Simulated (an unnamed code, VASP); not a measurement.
**TePt: VASP beside the unnamed code**

One calculation is typed for both programs; each brings its own data sets and cutoff. How far apart do they land?

Program: the unnamed code. Level of theory: plane waves, with VASP 6.6.1 beside it; single point at PBEsol. Results are calculated unless marked as measured.

The database entry behind the starting cell differs from later determinations by our own check (c about 0.8 % long), so it need not match the best structure at ambient conditions.

### 1. Set-up

Symmetry: R-3m, No. 166, trigonal system. The conventional cell has a = 3.963 Å, b = 3.963 Å, c = 19.980 Å, α = 90.00°, β = 90.00°, γ = 120.00°. Nearest to Pt lie 3 Te at 2.60 Å and 3 Pt at 2.72 Å. Te has 3 Pt at 2.60 Å nearest. Farther neighbours and most contacts between anions are not listed.

Structure file:

```cif
data_structure
_symmetry_space_group_name_H-M 'R-3m:H'
_symmetry_Int_Tables_number 166
_cell_length_a 3.9630
_cell_length_b 3.9630
_cell_length_c 19.9800
_cell_angle_alpha 90.000
_cell_angle_beta 90.000
_cell_angle_gamma 120.000
_cell_volume 271.75
loop_
_atom_site_label
_atom_site_type_symbol
_atom_site_symmetry_multiplicity
_atom_site_Wyckoff_symbol
_atom_site_fract_x
_atom_site_fract_y
_atom_site_fract_z
_atom_site_occupancy
Pt1 Pt 6 c 0.66667 0.33333 0.96333 1
Te1 Te 6 c 0.00000 0.00000 0.90200 1
```

### 2. VASP: single point, PBEsol

With cell and atoms fixed, the geometry can't cause a difference; cores, projectors, grids and the points listed under the comparison can.

Lines of VASP's logs that name or quote its potential files are left out.

INCAR

```
SYSTEM = TePt
PREC = Accurate
ENCUT = 400
EDIFF = 1E-05
NELM = 100
ISMEAR = 0
SIGMA = 0.05
LREAL = .FALSE.
ALGO = Normal
GGA = PS
NBANDS = 22
LORBIT = 11
LWAVE = .FALSE.
LCHARG = .FALSE.
KPAR = 4
```

POSCAR

```
TePt
1.0
    1.9815000000      1.1440195584      6.6600000000
   -1.9815000000      1.1440195584      6.6600000000
    0.0000000000     -2.2880391168      6.6600000000
Pt Te
2 2
Direct
    0.6300000000      0.6300000000      0.6300000000
    0.3700000000      0.3700000000      0.3700000000
    0.9020000000      0.9020000000      0.9020000000
    0.0980000000      0.0980000000      0.0980000000
```

KPOINTS

```
Automatic mesh
0
Gamma
6 6 6
0 0 0
```

PAW data sets: Pt and Te (PBE family, release 64).

Launch:

```
mpirun -np 4 vasp_std
```

Numbers of over 12 decimals in the logs are rounded to 6 here.

What it wrote:

```text
[banner, memory and clock lines left out]
running    4 mpi-ranks, on    1 nodes
 distrk:  each k-point on    1 cores,    4 groups
 distr:  one band on    1 cores,    1 groups

 POSCAR found type information on POSCAR PtTe
 POSCAR found :  2 types and       4 ions
|                                                                             |
|               ----> ADVICE to this user running VASP <----                  |
|                                                                             |
|     You enforced a specific xc type in the INCAR file but a different       |
|     [... a line on the potential file left out ...]
|     I HOPE YOU KNOW WHAT YOU ARE DOING!                                     |
|                                                                             |

 LDA part: xc-table for (Slater+PW92), standard interpolation
 POSCAR, INCAR and KPOINTS ok, starting setup
 FFT: planning ... GRIDC
 FFT: planning ... GRID_SOFT
 FFT: planning ... GRID
 WAVECAR not read
 entering main loop
       N       E                     dE             d eps       ncg     rms          rms(c)
DAV:   1     0.138395757469E+03    0.13840E+03   -0.12041E+04  1408   0.103E+03
DAV:   2    -0.169640189353E+02   -0.15536E+03   -0.14517E+03  1730   0.213E+02
DAV:   3    -0.230284443284E+02   -0.60644E+01   -0.59623E+01  1700   0.426E+01
DAV:   4    -0.231163206935E+02   -0.87876E-01   -0.87806E-01  1812   0.570E+00
DAV:   5    -0.231175266740E+02   -0.12060E-02   -0.12058E-02  1696   0.605E-01    0.165E+01
DAV:   6    -0.225102718798E+02    0.60725E+00   -0.20060E+00  1546   0.116E+01    0.934E+00
DAV:   7    -0.223890247959E+02    0.12125E+00   -0.43326E-01  1450   0.574E+00    0.318E+00
DAV:   8    -0.223416243585E+02    0.47400E-01   -0.13840E-01  1528   0.314E+00    0.118E+00
DAV:   9    -0.223411937444E+02    0.43061E-03   -0.13621E-02  1662   0.709E-01    0.443E-01
DAV:  10    -0.223405972852E+02    0.59646E-03   -0.32902E-03  1588   0.398E-01    0.100E-01
DAV:  11    -0.223405585209E+02    0.38764E-04   -0.18257E-04  1656   0.799E-02    0.478E-02
DAV:  12    -0.223405582854E+02    0.23546E-06   -0.15017E-05   986   0.283E-02
   1 F= -.22340558E+02 E0= -.22338446E+02  d E =-.422485E-02
```

From OUTCAR (step 2):

```text
ion  position               nearest neighbor table
   1  0.630  0.630  0.630-   3 2.60   3 2.60   3 2.60   2 2.72   2 2.72   2 2.72   4 3.53   4 3.53
                             4 3.53
   2  0.370  0.370  0.370-   4 2.60   4 2.60   4 2.60   1 2.72   1 2.72   1 2.72   3 3.53   3 3.53
                             3 3.53
   3  0.902  0.902  0.902-   1 2.60   1 2.60   1 2.60   2 3.53   2 3.53   2 3.53   4 3.57   4 3.57
                             4 3.57
   4  0.098  0.098  0.098-   2 2.60   2 2.60   2 2.60   1 3.53   1 3.53   1 3.53   3 3.57   3 3.57
                             3 3.57

  LATTYP: Found a trigonal (rhomboedric) cell.
 ALAT       =     7.0420680911
 COS(alpha) =     0.8416501308

 Subroutine GETGRP returns: Found 12 space group operations
 (whereof 12 operations were pure point group operations)

The static configuration has the point symmetry D_3d.

 Found     32 irreducible k-points:

   k-points           NKPTS =     32   k-points in BZ     NKDIM =     32   number of bands    NBANDS=     22

   dimension x,y,z NGX =    48 NGY =   48 NGZ =   48
   dimension x,y,z NGXF=    96 NGYF=   96 NGZF=   96

   ENCUT  =  400.0 eV  29.40 Ry    5.42 a.u.  11.48 11.48 11.48*2*pi/ulx,y,z

   NELECT =      32.0000    total number of electrons

 k-points in reciprocal lattice and weights: Automatic mesh
   0.00000000  0.00000000  0.00000000       0.005
   0.16666667  0.00000000  0.00000000       0.028
   0.33333333  0.00000000 -0.00000000       0.028
   0.50000000  0.00000000  0.00000000       0.014
   0.16666667  0.16666667  0.00000000       0.028
   0.33333333  0.16666667  0.00000000       0.056
   0.50000000  0.16666667 -0.00000000       0.056
  -0.33333333  0.16666667  0.00000000       0.056
  -0.16666667  0.16666667  0.00000000       0.028
[...]
-0.33333333  0.50000000  0.33333333       0.028
   0.50000000  0.50000000  0.50000000       0.005

 average (electrostatic) potential at core
       1 -65.5396       2 -65.5396       3 -86.4883       4 -86.4883

 E-fermi :   8.3056

 k-point     1 :       0.0000    0.0000    0.0000
  band No.  band energies     occupation
    ...
      9       5.2459      2.00000
     10       5.2459      2.00000
     11       6.3483      2.00000
     12       6.3483      2.00000
     13       6.5714      2.00000
     14       8.9665      0.00000
     15       8.9665      0.00000
     16       9.1570      0.00000
     17       9.5225      0.00000
     18      11.1478      0.00000
    ...

 k-point     2 :       0.1667    0.0000    0.0000
  band No.  band energies     occupation
    ...
     10       4.8747      2.00000
     11       6.2721      2.00000
     12       6.3343      2.00000
     13       6.6166      2.00000
     14       7.2893      2.00000
     15       8.8199      0.00000
     16       8.9784      0.00000
     17       9.7671      0.00000
     18      10.4694      0.00000
     19      10.9249      0.00000
    ...

 k-point     3 :       0.3333    0.0000   -0.0000
  band No.  band energies     occupation
    ...
     12       5.9905      2.00000
     13       6.1872      2.00000
     14       6.4382      2.00000
     15       6.8570      2.00000
     16       8.1439      2.00000
     17       9.1489      0.00000
     18       9.7091      0.00000
     19      11.3347      0.00000
     20      12.1386      0.00000
     21      13.2769      0.00000
    ...

  Total       -0.1315348     -0.1315348     -0.3142614      0.0000000      0.0000000      0.0000000
  in kB       -2.3264743     -2.3264743     -5.5583848      0.0000000      0.0000000      0.0000000
  external PRESSURE =      -3.4037778 kB  Pullay stress =       0.0000000 kB

  energy-cutoff  :      400.00
  volume of cell :       90.58
      direct lattice vectors                 reciprocal lattice vectors
     1.981500000  1.144019558  6.660000000     0.252334090  0.145685155  0.050050050
    -1.981500000  1.144019558  6.660000000    -0.252334090  0.145685155  0.050050050
     0.000000000 -2.288039117  6.660000000     0.000000000 -0.291370310  0.050050050

 POSITION                                       TOTAL-FORCE (eV/Angst)
 -----------------------------------------------------------------------------------
      0.00000      0.00000     12.58740         0.000000      0.000000      0.138605
      0.00000      0.00000      7.39260         0.000000      0.000000     -0.138605
      0.00000      0.00000     18.02196         0.000000     -0.000000      0.000967
      0.00000      0.00000      1.95804         0.000000     -0.000000     -0.000967
 -----------------------------------------------------------------------------------
    total drift:                                0.000000     -0.000000      0.000000

  FREE ENERGIE OF THE ION-ELECTRON SYSTEM (eV)
  ---------------------------------------------------
  free  energy   TOTEN  =       -22.3405582854 eV

  energy  without entropy=      -22.3363334384  energy(sigma->0) =      -22.33844586

 total charge
# of ion       s       p       d       tot
------------------------------------------
    1        0.683   0.591   8.136   9.410
    2        0.683   0.591   8.136   9.410
    3        1.393   1.843   0.090   3.326
    4        1.393   1.843   0.090   3.326
--------------------------------------------------
tot          4.153   4.869  16.450  25.472

[... 3 further parts left out ...]
```

The run ends at a pressure of -0.34 GPa, with forces up to 0.14 eV/Å.

### 3. The unnamed code: single point, PBEsol

The unnamed code runs on its default PAW (the set named soft_2) files.

The same cell, functional, mesh and smearing now go to the unnamed code, which takes its cutoff from its data sets.

input.yaml

```yaml
crystal:
  lattice:
    - [1.9815, 1.1440195584, 6.66]
    - [-1.9815, 1.1440195584, 6.66]
    - [0.0, -2.2880391168, 6.66]
  atoms:
    - { symbol: Pt, position: [0.63, 0.63, 0.63] }
    - { symbol: Pt, position: [0.37, 0.37, 0.37] }
    - { symbol: Te, position: [0.902, 0.902, 0.902] }
    - { symbol: Te, position: [0.098, 0.098, 0.098] }
hamiltonian:
  xc: pbesol
  pseudopotentials: { kind: paw }
kpoints:
  mp_grid: { grid: [6, 6, 6] }
scf:
  occupations: { method: gaussian, width: 0.05 }
  n_extra_bands: 5
output:
  forces: true
  stress: true
  eigenvalues: true
  write_density: true
  write_potential: true
  elf: true
  volumetric_format: npy
```

Launch:

```
dft run input.yaml --threads 2 --pin off --max-ram 4608MiB --backend cpu --events-out ev --progress --plain --runs-dir out
```

What it wrote:

```text
basis.fft_grid_basis auto: the FFT boxes are laid along the combinations [[1, -1, 0], [0, 1, 0], [0, -1, 1]] of the cell's own vectors, 3.963, 7.042 and 3.963 Å long. The dense box has 27×48×27 points. Along the cell's own vectors, as sized, it would have 48×48×48, 3.16 times as many. Of the 12 symmetry operations that the crystal satisfies within crystal.symmetry.tolerance (time reversal apart; of a slab, those that [...]
scf.n_extra_bands = 5 over 34 filled bands (N_el = 68.0): the run solves 39 bands
Engine: dft, aarch64-unknown-linux-gnu
Pseudopotentials: kind: paw
Pseudopotential: Pt, paw, valence charge 18, recommended cutoff 420 eV (normal), Pt.paw
Pseudopotential: Te, paw, valence charge 16, recommended cutoff 420 eV (normal), Te.paw
Functional definition: PBEsol
  exchange = pbesol_x
  correlation = pbesol_c
Crystal: 4 atoms, lattice volume = 90.584 Å³
Basis set: ecut = 420 eV, 1775 PW (Γ), FFT grids on a1−a2, a2, −a2+a3, exchange–correlation on 54×96×54 points (8 copies of the dense FFT grid, shifted against one another)
Bands: 39, of which v1, the nominal top of the filled ones, is band 34 counted from 1 (33 counted from 0)
Symmetry: 12 space group operations
Space group: R-3m (ITA 166), of the structure as read, at distance tolerance 4.5e-5 Å
k-points: 32 of 216
Non-local potential: Pt, projectors of the file, l = 0: 3, l = 1: 2, l = 2: 2, l = 3: 1
Non-local potential: Te, projectors of the file, l = 0: 2, l = 1: 2, l = 2: 2, l = 3: 2
PAW form: soft (Blöchl's): semilocal exchange-correlation on the pseudo side does not see the compensation charge
PAW frozen core: Pt, regenerated for the run's functional, and the local potential with it (the file was generated under x = pbe(κ = 0.804, μ = 0.219515), c = pbe(β = 0.066725))
PAW frozen core: Te, regenerated for the run's functional, and the local potential with it (the file was generated under x = pbe(κ = 0.804, μ = 0.219515), c = pbe(β = 0.066725))
PAW one-centre angular grid: Pt, 590 points (default); XC on 64 Gauss nodes
PAW one-centre angular grid: Te, 590 points (default); XC on 64 Gauss nodes
Initial density: superposition of atomic densities (neutral atoms: chi_scale 0, normalization atom), corrected by the library's trained network
Initial wavefunctions: pseudopotential atomic-orbital guess
Functional: x = pbesol(κ = 0.804, μ = 0.123457), c = pbesol(β = 0.046)
SCF iter   1: F=—  HF=-38572.012980 eV  |F-HF|=—  |Δ(HF+E_count)|=         —  Δρ=5.01e-3  dr2=2.40e-2  ethr=1.77e-3  ⟨swp⟩=6.2  Hψ=4848  notcnv=0
preconditioner: auto → LDOS  [metal: Δε(μ)=0.037 eV  Ē_g=7.703 eV  σ=0.050 eV  W_gap=0.36  n_scr=28 (ndim 8)  ℏωp=22.1 eV  f_vac=0.020  D(μ)=3.42/eV (n_scr^D=28)  β→1.0]
SCF iter   2: F=—  HF=-38572.011064 eV  |F-HF|=—  |Δ(HF+E_count)|=   1.92e-3  Δρ=3.23e-3  dr2=1.01e-2  ethr=3.53e-5  ⟨swp⟩=2.6  Hψ=2512  notcnv=0  defer=27
SCF iter   3: F=—  HF=-38572.008052 eV  |F-HF|=—  |Δ(HF+E_count)|=   3.01e-3  Δρ=7.94e-4  dr2=9.68e-4  ethr=1.48e-5  ⟨swp⟩=2.0  Hψ=2175  notcnv=0  defer=27
SCF iter   4: F=—  HF=-38572.007851 eV  |F-HF|=—  |Δ(HF+E_count)|=   2.01e-4  Δρ=2.14e-4  dr2=9.19e-5  ethr=1.42e-6  ⟨swp⟩=2.0  Hψ=2044  notcnv=0  defer=27
SCF iter   5: F=—  HF=-38572.007833 eV  |F-HF|=—  |Δ(HF+E_count)|=   1.84e-5  Δρ=5.85e-5  dr2=7.06e-6  ethr=1.35e-7  ⟨swp⟩=2.2  Hψ=1818  notcnv=0  defer=27
SCF iter   6: F=—  HF=-38572.007832 eV  |F-HF|=—  |Δ(HF+E_count)|=   1.01e-6  Δρ=2.15e-5  dr2=6.31e-7  ethr=1.04e-8  ⟨swp⟩=2.0  Hψ=1644  notcnv=0  defer=27
SCF iter   7: F=-38572.007832 eV  HF=-38572.007832 eV  |F-HF|=3.94e-8  |Δ(HF+E_count)|=   1.53e-7  Δρ=5.47e-6  dr2=5.50e-8  ethr=1.47e-10  ⟨swp⟩=12.3  Hψ=9376  notcnv=0
SCF 1 converged in 7 iterations: F = -38572.007832 eV  dr2 = 5.50e-8
  greatest PAW one-centre occupation: 1.000 electrons in one spin orbital (limit 2), on the Pt atom at site 1 (counted from 0), in its partial waves of l = 0
SCF converged after 7 iterations
Free energy (F): -38572.007832 eV
Harris-Foulkes:  -38572.007832 eV  (|F-HF|=3.94e-8)
Internal energy: -38572.003555 eV  (E = F + TS)
E sigma→0 (E₀):  -38572.005693 eV
Entropy (-TS):   -0.004277 eV (-1.069 meV/atom)
Fermi energy:    14.444254 eV
--- Per-component energies (eV) ---
  E_band       = -934.026528
  E_kinetic    = 1641.832783
  E_local      = -7003.619483  (includes V_loc(G=0)·N_el)
  E_nonlocal   = -210.154615
  E_hartree    = 3399.411540
  E_xc         = -769.148891
  E_vxc        = -815.495428  (∫ρ·V_xc dr)
  E_paw        = -27803.681734  (= ΣΔE_a)
  E_vpaw       = -1345.405946  (= ΣTr[D̂ρ^β])
  E_aug_tail   = -0.000049  (compensation charges beyond the density's cutoff)
  E_ewald      = -7827.966698
  E_core_change = 1.323593  (= ΣΔE_core)
  E_smearing   = -0.004277  (= −TS)
  E_closure    = 0.000000  (closes the sum)
  Σ components = -38572.007832   (vs F -38572.007832, Δ=0.00e0)
--- Forces (eV/Å), atoms counted from 1 ---
  atom   1  Pt     0.00000000     0.00000000     0.14070110
  atom   2  Pt     0.00000000    -0.00000000    -0.14070110
  atom   3  Te     0.00000000    -0.00000000    -0.00753863
  atom   4  Te    -0.00000000     0.00000000     0.00753863
  max |Σ_I F_I| component: 4.63e-18 eV/Å
--- Stress (GPa, compression-positive) ---
       -0.112998       0.000000      -0.000000
        0.000000      -0.112998       0.000000
        0.000000       0.000000      -0.486297
  P = ⅓ Tr σ = -0.2374 GPa (-2.374 kbar)
--- Band table (eV; the first three rows and the last of 32) ---
  k-point 0: bands = [... 30 lower, 12.6967, 15.1023, 15.1023, 15.2780, 15.6648, 17.2890, 17.2890, 19.0093, ... 1 higher]
  k-point 1: bands = [... 30 lower, 12.7430, 13.4214, 14.9560, 15.1183, 15.9029, 16.6141, 17.0692, 19.5474, ... 1 higher]
  k-point 2: bands = [... 30 lower, 12.3200, 12.5697, 12.9900, 14.2834, 15.2851, 15.8527, 17.4821, 18.2947, ... 1 higher]
  k-point 31: bands = [... 30 lower, 12.7445, 12.7975, 15.6687, 15.6687, 16.3828, 16.3828, 17.9283, 18.9540, ... 1 higher]
```

Run time: 3.5 s. Hardware: 2 threads of Arm Neoverse V2, shared host; peak memory 0.4 GiB; 6.9 s of CPU time.

The column dr2 measures how far the density is from self-consistency, as an energy; F and HF (Harris–Foulkes) agree once it is small.

The run ends at a pressure of -0.24 GPa, with forces up to 0.14 eV/Å.

### 4. Side by side

Known differences besides the PAW data sets themselves: the data sets hold 68 valence electrons in the unnamed code (default PAW (the set named soft_2) files) and 32 in VASP; the cutoff is 420 eV in the unnamed code and 400 eV in VASP; the unnamed code makes its cores anew for this functional, VASP keeps those of its PBE data sets; VASP leaves aspherical gradient terms in its spheres out (LASPH is not set), the unnamed code keeps them. Total energies have different zeros and are not compared.

Compared:

```csv
quantity,unnamed code,VASP,difference
pressure (GPa),-0.24,-0.34,+0.10
```

Forces (eV/Å; atoms numbered as in POSCAR):

| atom | unnamed code x, y, z | VASP x, y, z |
| --- | --- | --- |
| Pt1 | 0.000, 0.000, 0.141 | 0.000, 0.000, 0.139 |
| Pt2 | 0.000, 0.000, -0.141 | 0.000, 0.000, -0.139 |
| Te3 | 0.000, 0.000, -0.008 | 0.000, 0.000, 0.001 |
| Te4 | 0.000, 0.000, 0.008 | 0.000, 0.000, -0.001 |

The forces differ by 3.6 meV/Å r.m.s., which is 6.3 % of the r.m.s. force of 0.06 eV/Å (both taken over all components). The unnamed code's pressure holds a Pulay correction of 0.04 GPa; VASP's holds none.

### 5. Results

```yaml
r_m_s_force_difference_single_point_pbesol: 3.6 meV/Å
```

The r.m.s. force difference is 3.6 meV/Å (single point, PBEsol), within the 12 meV/Å picked in this series as the mark of a large difference. Differences of this kind measure data sets and numerical settings, not the functional's error against experiment.

[Lines on the potential files, build, host, timing and source positions are cut from VASP's logs without a mark.]

[Logs are printed without paths, hosts, clocks, repeated set-up lines and the standing remarks that a program may print on its own settings, such as how far it seeks lower states.]

[Hosts, paths, dates, database ids (printed as entryN), source tags and the programs' standing remarks are cut or masked in the printed files.]
